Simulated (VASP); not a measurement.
# In2Si2O7 (Fd-3m) in VASP: notebook, part 2 of 2

VASP 6.6.1. Earlier steps stand in the parts before.

## 3. Electric field gradients, r2SCAN

POSCAR reads:

```
In2Si2O7
1.0
    0.0000000000      4.7065000000      4.7065000000
    4.7065000000      0.0000000000      4.7065000000
    4.7065000000      4.7065000000      0.0000000000
In Si O
4 4 14
Direct
    0.6250000000      0.6250000000      0.6250000000
    0.1250000000      0.6250000000      0.6250000000
    0.6250000000      0.6250000000      0.1250000000
    0.6250000000      0.1250000000      0.6250000000
    0.1250000000      0.1250000000      0.1250000000
    0.6250000000      0.1250000000      0.1250000000
    0.1250000000      0.1250000000      0.6250000000
    0.1250000000      0.6250000000      0.1250000000
    0.7500000000      0.7500000000      0.7500000000
    0.5000000000      0.5000000000      0.5000000000
    0.4463354981      0.0536645019      0.0536645019
    0.8036645019      0.1963354981      0.8036645019
    0.0536645019      0.4463354981      0.4463354981
    0.1963354981      0.8036645019      0.1963354981
    0.0536645019      0.4463354981      0.0536645019
    0.8036645019      0.8036645019      0.1963354981
    0.4463354981      0.0536645019      0.4463354981
    0.1963354981      0.1963354981      0.8036645019
    0.8036645019      0.1963354981      0.1963354981
    0.0536645019      0.0536645019      0.4463354981
    0.1963354981      0.8036645019      0.8036645019
    0.4463354981      0.4463354981      0.0536645019
```

INCAR.step1 reads:

```
SYSTEM = In2Si2O7
PREC = Accurate
ENCUT = 520
ISMEAR = -1
SIGMA = 0.02
LREAL = Auto
LASPH = .TRUE.
NELM = 100
NBANDS = 93
GGA = PE
ALGO = Normal
EDIFF = 1E-4
LWAVE = .TRUE.
LCHARG = .FALSE.
```

INCAR.step2 reads:

```
SYSTEM = In2Si2O7
PREC = Accurate
ENCUT = 520
EDIFF = 1E-8
ISMEAR = -1
SIGMA = 0.02
LREAL = Auto
LASPH = .TRUE.
NELM = 100
ALGO = Normal
ISIF = 2
LWAVE = .FALSE.
LCHARG = .FALSE.
METAGGA = R2SCAN
LMIXTAU = .TRUE.
LEFG = .TRUE.
NBANDS = 93
ISTART = 1
```

KPOINTS reads:

```
Automatic mesh
0
G
  5 5 5
  0 0 0
```

Potentials or basis: VASP PAW PBE potentials, release 64 (In_d, Si, O).

On the command line:

```sh
$ cat potpaw_PBE.64/In_d/POTCAR potpaw_PBE.64/Si/POTCAR potpaw_PBE.64/O/POTCAR > POTCAR
$ cp INCAR.step1 INCAR
$ mpirun -np 1 vasp_std > vasp.out
$ cp INCAR.step2 INCAR
$ mpirun -np 1 vasp_std > vasp.out
```

OUTCAR:

```text
SYSTEM = In2Si2O7
   PREC = Accurate
   ENCUT = 520
   EDIFF = 1E-8
   ISMEAR = -1
   LREAL = Auto
   LASPH = .TRUE.
   NELM = 100
   ISIF = 2
   METAGGA = R2SCAN
   ISTART = 1

 ion  position               nearest neighbor table
   1  0.625  0.625  0.625-   9 2.04  10 2.04  12 2.37  13 2.37  16 2.37  17 2.37  21 2.37  22 2.37
                             4 3.33   2 3.33   3 3.33   3 3.33   6 3.33   8 3.33   4 3.33   6 3.33
   2  0.125  0.625  0.625-   9 2.04  10 2.04  13 2.37  14 2.37  15 2.37  18 2.37  20 2.37  21 2.37
                             8 3.33   1 3.33   7 3.33   3 3.33   5 3.33   8 3.33   4 3.33   5 3.33
   3  0.625  0.625  0.125-   9 2.04  10 2.04  11 2.37  14 2.37  15 2.37  16 2.37  19 2.37  22 2.37
                             8 3.33   1 3.33   6 3.33   1 3.33   2 3.33   4 3.33   4 3.33   5 3.33
   4  0.625  0.125  0.625-   9 2.04  10 2.04  11 2.37  12 2.37  17 2.37  18 2.37  19 2.37  20 2.37
                             7 3.33   1 3.33   6 3.33   3 3.33   5 3.33   6 3.33   1 3.33   2 3.33
[... 1234 lines left out ...]
 ion       V_xx      V_yy      V_zz     asymmetry (V_yy - V_xx)/ V_zz
----------------------------------------------------------------------
   1      82.175    82.175  -164.351       0.000
   2      82.174    82.169  -164.344       0.000
   3      82.174    82.169  -164.344       0.000
   4      82.174    82.169  -164.344       0.000
   5       0.006     0.006    -0.012       0.000
   6       0.007     0.004    -0.011       0.333
[... 14 lines left out ...]
  21     -50.767    -0.371    51.139       0.985
  22     -50.767    -0.371    51.139       0.985
----------------------------------------------------------------------

           NMR quadrupolar parameters

 Cq : quadrupolar parameter    Cq=e*Q*V_zz/h
 eta: asymmetry parameters     (V_yy - V_xx)/ V_zz
 Q  : nuclear electric quadrupole moment in mb (millibarn)
----------------------------------------------------------------------
 ion       Cq(MHz)       eta       Q (mb)
----------------------------------------------------------------------
   1      -0.397       0.000       1.000
   2      -0.397       0.000       1.000
   3      -0.397       0.000       1.000
   4      -0.397       0.000       1.000
   5      -0.000       0.000       1.000
   6      -0.000       0.333       1.000
[... 14 lines left out ...]
  21       0.124       0.985       1.000
  22       0.124       0.985       1.000
----------------------------------------------------------------------
```

Wall time 14 min (1 thread of Intel Xeon 6975P-C (Granite Rapids), shared host); peak memory 0.44 GiB.

Results:

```yaml
Free_energy: -261.9534 eV
Pressure: 2.4 GPa
Largest_force: 0.077 eV/Å
Band_gap_on_the_k_mesh: 2.76 eV (least direct gap 3.24 eV)
Largest_electric_field_gradient_by_atom: In -164.4, -164.3 (each value once); Si -0.0; O +0.0, +51.1 (each value once) V/Å²
```

Forces on the atoms (eV/Å):
```
In   0.000  0.000  0.000
In   0.000  0.000  0.000
In   0.000  0.000  0.000
In   0.000  0.000  0.000
Si   0.000  0.000  0.000
Si   0.000  0.000  0.000
Si   0.000  0.000  0.000
Si   0.000  0.000  0.000
O    0.000  0.000  0.000
O    0.000  0.000  0.000
O    0.077  0.000  0.000
O    0.000  0.077  0.000
O   -0.077  0.000  0.000
O    0.000 -0.077  0.000
O    0.000  0.077  0.000
O    0.000  0.000  0.077
O    0.000 -0.077  0.000
O    0.000  0.000 -0.077
O   -0.077  0.000  0.000
O    0.000  0.000  0.077
O    0.077  0.000  0.000
O    0.000  0.000 -0.077
```

Levels at points of the mesh, in eV from the valence-band top:
| k point | band 74 | band 75 | band 76 | band 77 | band 78 | band 79 |
| --- | --- | --- | --- | --- | --- | --- |
| (0.00, 0.00, 0.00) | -0.49 | -0.49 | -0.49 | 2.76 | 5.75 | 5.75 |

Electric field gradients, principal values (V/Å²):
```csv
atom,least,middle,greatest (by size)
1 In,82.175,82.175,-164.351
2 In,82.169,82.174,-164.344
3 In,82.169,82.174,-164.344
4 In,82.169,82.174,-164.344
5 Si,0.006,0.006,-0.012
6 Si,0.004,0.007,-0.011
7 Si,0.004,0.007,-0.011
8 Si,0.004,0.007,-0.011
9 O,-0.002,-0.002,0.005
10 O,-0.002,-0.002,0.005
11 O,-0.371,-50.768,51.140
12 O,-0.371,-50.767,51.139
13 O,-0.371,-50.767,51.139
14 O,-0.371,-50.768,51.140
15 O,-0.371,-50.768,51.140
16 O,-0.371,-50.767,51.139
17 O,-0.371,-50.767,51.139
18 O,-0.371,-50.768,51.140
19 O,-0.371,-50.768,51.140
20 O,-0.371,-50.768,51.140
21 O,-0.371,-50.767,51.139
22 O,-0.371,-50.767,51.139
```

Caveat: without QUAD_EFG the Cq values of the log hold for a quadrupole moment of 1 mb, not for the nuclei; the PAW data sets were made with another functional, which shifts forces and pressure a little; spin-orbit coupling is left out, which moves the levels of the heavy elements; an odd mesh through Γ misses points on the zone boundary, where band edges can lie.
